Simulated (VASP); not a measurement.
# HfSiSe (P4/nmm) in VASP: single point with PBEsol

Aim: the single point of HfSiSe with PBEsol.

Program: VASP 6.6.1. These are calculated values, not measurements. Logs are shortened: lines on timing, memory, paths and dates and some standing lists are left out, and cuts for length are marked.

## 1. The crystal as given

Symmetry: P4/nmm, No. 129, tetragonal system. The conventional cell has a = 3.630 Å, b = 3.630 Å, c = 8.320 Å, α = 90.00°, β = 90.00°, γ = 90.00°. Hf (site symmetry 4mm) has 5 Se at 2.77 to 2.96 Å and 4 Si at 2.82 Å as nearest neighbours. Around Si (site symmetry -4m2) lie 4 Si at 2.57 Å and 4 Hf at 2.82 Å. Around Se (site symmetry 4mm) lie 5 Hf at 2.77 to 2.96 Å.

## 2. Single point, PBEsol

File INCAR:

```
ALGO = Normal
EDIFF = 1E-7
ENCUT = 520
GGA = PS
ISIF = 2
ISMEAR = 0
LASPH = True
LCHARG = True
LELF = True
LREAL = False
LVHAR = True
LWAVE = False
NBANDS = 29
NELM = 100
PREC = Accurate
SIGMA = 0.15
```

File KPOINTS:

```
k-points
0
Gamma
  6 6 3
```

File POSCAR:

```
HfSiSe
1.0
    3.6300000000      0.0000000000      0.0000000000
    0.0000000000      3.6300000000      0.0000000000
    0.0000000000      0.0000000000      8.3200000000
Hf Si Se
2 2 2
Direct
    0.0000000000      0.5000000000      0.2590000000
    0.5000000000      0.0000000000      0.7410000000
    0.0000000000      0.0000000000      0.0000000000
    0.5000000000      0.5000000000      0.0000000000
    0.0000000000      0.5000000000      0.6150000000
    0.5000000000      0.0000000000      0.3850000000
```

Potentials or basis: VASP PAW PBE potentials, release 64 (Hf_pv, Si, Se).

The run is started by

```sh
$ cat potpaw_PBE.64/Hf_pv/POTCAR potpaw_PBE.64/Si/POTCAR potpaw_PBE.64/Se/POTCAR > POTCAR
$ mpirun -np 1 vasp_std > vasp.out
```

OUTCAR:

```text
EDIFF = 1E-7
   ENCUT = 520
   GGA = PS
   ISIF = 2
   ISMEAR = 0
   LASPH = True
   LREAL = False
   NELM = 100
   PREC = Accurate

 ion  position               nearest neighbor table
   1  0.000  0.500  0.259-   6 2.77   6 2.77   6 2.77   6 2.77   4 2.82   4 2.82   3 2.82   3 2.82
                             5 2.96
   2  0.500  0.000  0.741-   5 2.77   5 2.77   5 2.77   5 2.77   4 2.82   3 2.82   3 2.82   4 2.82
                             6 2.96
   3  0.000  0.000  0.000-   4 2.57   4 2.57   4 2.57   4 2.57   2 2.82   2 2.82   1 2.82   1 2.82

   4  0.500  0.500  0.000-   3 2.57   3 2.57   3 2.57   3 2.57   2 2.82   1 2.82   1 2.82   2 2.82

   5  0.000  0.500  0.615-   2 2.77   2 2.77   2 2.77   2 2.77   1 2.96
   6  0.500  0.000  0.385-   1 2.77   1 2.77   1 2.77   1 2.77   2 2.96

  LATTYP: Found a simple tetragonal cell.
 ALAT       =     3.6300000000
 C/A-ratio  =     2.2920110193

  Lattice vectors:

 A1 = (   3.6300000000,   0.0000000000,   0.0000000000)
 A2 = (   0.0000000000,   3.6300000000,   0.0000000000)
 A3 = (   0.0000000000,   0.0000000000,   8.3200000000)

Analysis of symmetry for initial positions (statically):
=====================================================================
 Subroutine PRICEL returns:
 Original cell was already a primitive cell.

 Routine SETGRP: Setting up the symmetry group for a
 simple tetragonal supercell.

 Subroutine GETGRP returns: Found 16 space group operations
 (whereof  8 operations were pure point group operations)
 out of a pool of 16 trial point group operations.

The static configuration has the point symmetry D_2d.
 The point group associated with its full space group is D_4h.

Analysis of symmetry for dynamics (positions and initial velocities):
=====================================================================
 Subroutine PRICEL returns:
 Original cell was already a primitive cell.

 Routine SETGRP: Setting up the symmetry group for a
 simple tetragonal supercell.

 Subroutine GETGRP returns: Found 16 space group operations
 (whereof  8 operations were pure point group operations)
 out of a pool of 16 trial point group operations.

The dynamic configuration has the point symmetry D_2d.
 The point group associated with its full space group is D_4h.

 Subroutine INISYM returns: Found 16 space group operations
 (whereof  8 operations are pure point group operations),
 and found     1 'primitive' translations

----------------------------------------------------------------------------------------

                                     Primitive cell

  volume of cell :     109.6318

  direct lattice vectors                    reciprocal lattice vectors
     3.630000000  0.000000000  0.000000000     0.275482094  0.000000000  0.000000000
     0.000000000  3.630000000  0.000000000     0.000000000  0.275482094  0.000000000
     0.000000000  0.000000000  8.320000000     0.000000000  0.000000000  0.120192308

  length of vectors
     3.630000000  3.630000000  8.320000000     0.275482094  0.275482094  0.120192308

  position of ions in fractional coordinates (direct lattice)
     0.000000000  0.500000000  0.259000000
     0.500000000  0.000000000  0.741000000
     0.000000000  0.000000000  0.000000000
     0.500000000  0.500000000  0.000000000
     0.000000000  0.500000000  0.615000000
     0.500000000  0.000000000  0.385000000

  ion indices of the primitive-cell ions
   primitive index   ion index
                 1           1
                 2           2
                 3           3
                 4           4
                 5           5
                 6           6

----------------------------------------------------------------------------------------

 KPOINTS: k-points

Automatic generation of k-mesh.
 Grid dimensions read from file:
 generate k-points for:    6    6    3

 Generating k-lattice:

  Cartesian coordinates                     Fractional coordinates (reciprocal lattice)
     0.045913682  0.000000000  0.000000000     0.166666667  0.000000000  0.000000000
     0.000000000  0.045913682  0.000000000     0.000000000  0.166666667  0.000000000
     0.000000000  0.000000000  0.040064103     0.000000000  0.000000000  0.333333333

  Length of vectors
     0.045913682  0.045913682  0.040064103

  Shift w.r.t. Gamma in fractional coordinates (k-lattice)
     0.000000000  0.000000000  0.000000000

 Subroutine IBZKPT returns following result:
 ===========================================

 Found     20 irreducible k-points:

 Following reciprocal coordinates:
            Coordinates               Weight
  0.000000  0.000000  0.000000      1.000000
  0.166667  0.000000  0.000000      4.000000
  0.333333  0.000000  0.000000      4.000000
  0.500000  0.000000  0.000000      2.000000
  0.166667  0.166667  0.000000      4.000000
  0.333333  0.166667  0.000000      8.000000
[... 12 lines left out ...]
  0.500000  0.333333  0.333333      8.000000
  0.500000  0.500000  0.333333      2.000000
   k-points           NKPTS =     20   k-points in BZ     NKDIM =     20   number of bands    NBANDS=     29
   number of dos      NEDOS =    301   number of ions     NIONS =      6
   total plane-waves  NPLWV =  50176
   dimension x,y,z NGX =    28 NGY =   28 NGZ =   64
   dimension x,y,z NGXF=    56 NGYF=   56 NGZF=  128
   ions per type =               2   2   2
   NGX,Y,Z   is equivalent  to a cutoff of  12.82, 12.82, 12.79 a.u.
   NGXF,Y,Z  is equivalent  to a cutoff of  25.65, 25.65, 25.58 a.u.
 SYSTEM =  unknown system
   PREC   = accura    normal or accurate (medium, high low for compatibility)
   ISTART =      0    job   : 0-new  1-cont  2-samecut
   ICHARG =      2    charge: 1-file 2-atom 10-const
   ISPIN  =      1    spin polarized calculation?
   LNONCOLLINEAR =      F non collinear calculations
   LSORBIT =      F    spin-orbit coupling
   LASPH  =      T    aspherical Exc in radial PAW
   ENCUT  =  520.0 eV  38.22 Ry    6.18 a.u.   6.75  6.75 15.47*2*pi/ulx,y,z
   NELM   =    100;   NELMIN=  2; NELMDL= -5     # of ELM steps
   EDIFF  = 0.1E-06   stopping-criterion for ELM
   LREAL  =      F    real-space projection
   EDIFFG = 0.1E-05   stopping-criterion for IOM
   NSW    =      0    number of steps for IOM
   IBRION =     -1    ionic relax: 0-MD 1-quasi-New 2-CG
   NFREE  =      0    steps in history (QN), initial steepest desc. (CG)
   ISIF   =      2    stress and relaxation
   ISYM   =      2    0-nonsym 1-usesym 2-fastsym
   POTIM  = 0.5000    time-step for ionic-motion
   TEBEG  =    0.0;   TEEND  =   0.0 temperature during run
   PSTRESS=    0.0 pullay stress
   NELECT =      40.0000    total number of electrons
   NUPDOWN=      -1.0000    fix difference up-down
   EMIN   =  10.00;   EMAX   =-10.00  energy-range for DOS
   EFERMI =   0.00;   METHOD = LEGACY
   ISMEAR =     0;   SIGMA  =   0.15  broadening in eV -4-tet -1-fermi 0-gaus
   EFERMI_NEDOS =   21; number of points for ismear=-14 and -15
   IALGO  =     38    algorithm
   IMIX   =      4    mixing-type and parameters
     AMIX     =   0.40;   BMIX     =  1.00
     AMIX_MAG =   1.60;   BMIX_MAG =  1.00
  volume/ion in A,a.u.               =      18.27       123.31
  Fermi-wavevector in a.u.,A,eV,Ry     =   1.169812  2.210624 18.619021  1.368459
  Thomas-Fermi vector in A             =   2.306279
   LORBIT       =      0    0 simple, 1 ext, 2 COOP (PROOUT), +10 PAW based schemes
   GGA     = PS    functional components
   LHFCALC =     F    Hartree Fock is set to
   AEXX    =    0.0000 exact exchange contribution
   IVDW    =     0    specifies the selected vdW correction
   LEPSILON=     F    determine dielectric tensor
   LRPA    =     F    only Hartree local field effects (RPA)
 non-spin polarized calculation
 Gauss-broadening in eV      SIGMA  =   0.15
  energy-cutoff  :      520.00
  volume of cell :      109.63
 maximum number of plane-waves:      3004
 NGX is ok and might be reduce to    28
   NGX = 13   NGY = 13   NGZ = 31

 number of electron      40.0000004 magnetization

 Free energy of the ion-electron system (eV)
  ---------------------------------------------------
  ext. energy  EPLUGINS =         0.00000000
  ---------------------------------------------------
  free energy    TOTEN  =       -46.66058260 eV

  energy without entropy =      -46.64971130  energy(sigma->0) =      -46.65514695

 E-fermi :   7.0601     XC(G=0): -11.2230

 val. band max:        7.0124820541   @ k =   0.1667   0.1667   0.3333
 cond. band min:       7.1454907894   @ k =   0.1667   0.1667   0.3333
 fundamental gap:      0.1330087353
 Fermi energy:         7.0601400559

 k-point     1 :       0.0000    0.0000    0.0000
  band No.  band energies     occupation
      1     -24.2551      2.00000
      2     -24.2342      2.00000
      3     -24.2203      2.00000
      4     -24.2203      2.00000
      5     -24.2184      2.00000
      6     -24.2184      2.00000
[... 21 lines left out ...]
     28      11.0308      0.00000
     29      11.7751      0.00000

 k-point     2 :       0.1667    0.0000    0.0000
  band No.  band energies     occupation
      1     -24.2543      2.00000
      2     -24.2532      2.00000
      3     -24.2469      2.00000
      4     -24.2315      2.00000
      5     -24.2169      2.00000
      6     -24.2152      2.00000
[... 21 lines left out ...]
     28      10.3344      0.00000
     29      11.5160      0.00000

 k-point     3 :       0.3333    0.0000    0.0000
  band No.  band energies     occupation
      1     -24.3178      2.00000
      2     -24.3173      2.00000
      3     -24.2374      2.00000
      4     -24.2273      2.00000
      5     -24.2098      2.00000
      6     -24.2088      2.00000
[... 510 lines left out ...]
      5     -24.2174      2.00000
      6     -24.2174      2.00000
[... 21 lines left out ...]
     28      11.2631      0.00000
     29      11.8491      0.00000

 k-point    20 :       0.5000    0.5000    0.3333
  band No.  band energies     occupation
      1     -24.3275      2.00000
      2     -24.3275      2.00000
      3     -24.3254      2.00000
      4     -24.3254      2.00000
      5     -24.2138      2.00000
      6     -24.2138      2.00000
[... 21 lines left out ...]
     28      10.7023      0.00000
     29      12.0860      0.00000

------------------------ aborting loop because EDIFF is reached ----------------------------------------

  FORCE on cell =-STRESS in cart. coord.  units (eV):
  Direction    XX          YY          ZZ          XY          YZ          ZX
  --------------------------------------------------------------------------------------
  -------------------------------------------------------------------------------------
  Total       -3.4786521     -3.4786521     -4.1850616      0.0000000      0.0000000      0.0000000
  in kB      -50.8375962    -50.8375962    -61.1611802      0.0000000      0.0000000      0.0000000
  external PRESSURE =     -54.2787909 kB  Pullay stress =       0.0000000 kB

 VOLUME and BASIS-vectors are now :
 -----------------------------------------------------------------------------
  energy-cutoff  :      520.00
  volume of cell :      109.63
      direct lattice vectors                 reciprocal lattice vectors
     3.630000000  0.000000000  0.000000000     0.275482094  0.000000000  0.000000000
     0.000000000  3.630000000  0.000000000     0.000000000  0.275482094  0.000000000
     0.000000000  0.000000000  8.320000000     0.000000000  0.000000000  0.120192308

 POSITION                                       TOTAL-FORCE (eV/Angst)
 -----------------------------------------------------------------------------------
      0.00000      1.81500      2.15488        -0.000000     -0.000000     -0.343501
      1.81500      0.00000      6.16512         0.000000     -0.000000      0.343501
      0.00000      0.00000      0.00000         0.000000     -0.000000      0.000000
      1.81500      1.81500      0.00000         0.000000      0.000000      0.000000
      0.00000      1.81500      5.11680         0.000000     -0.000000      0.380686
      1.81500      0.00000      3.20320         0.000000      0.000000     -0.380686
 -----------------------------------------------------------------------------------
    total drift:                                0.000000      0.000000     -0.000000

  FREE ENERGIE OF THE ION-ELECTRON SYSTEM (eV)
  ---------------------------------------------------
  free  energy   TOTEN  =       -46.6605825977 eV

  energy  without entropy=      -46.6497112989  energy(sigma->0) =      -46.65514695
```

Run time: 57 s. Hardware: 1 thread of AMD EPYC 7R13 (Zen 3), shared host; peak memory 0.21 GiB.

What came out:

```
Free energy            : -46.6606 eV
Pressure               : -5.4 GPa
Largest force          : 0.381 eV/Å
Band gap on the k mesh : none (metal or under the smearing width)
```

Forces in eV/Å, atoms in the order of the input:
```
Hf   0.000  0.000 -0.344
Hf   0.000  0.000  0.344
Si   0.000  0.000  0.000
Si   0.000  0.000  0.000
Se   0.000  0.000  0.381
Se   0.000  0.000 -0.381
```

Levels at points of the mesh, in eV from the Fermi level:
| k point | band 17 | band 18 | band 19 | band 20 | band 21 | band 22 | band 23 | band 24 |
| --- | --- | --- | --- | --- | --- | --- | --- | --- |
| (0.00, 0.00, 0.00) | -2.05 | -1.61 | -1.61 | -1.05 | -0.21 | 0.76 | 1.57 | 1.57 |
| (0.50, 0.00, 0.00) | -2.13 | -2.13 | -0.60 | -0.60 | 0.68 | 0.68 | 2.24 | 2.24 |
| (0.50, 0.50, 0.00) | -3.79 | -3.79 | -2.13 | -2.13 | 2.99 | 2.99 | 3.16 | 3.16 |

Caveat: the PAW data sets were made with another functional, which shifts forces and pressure a little.
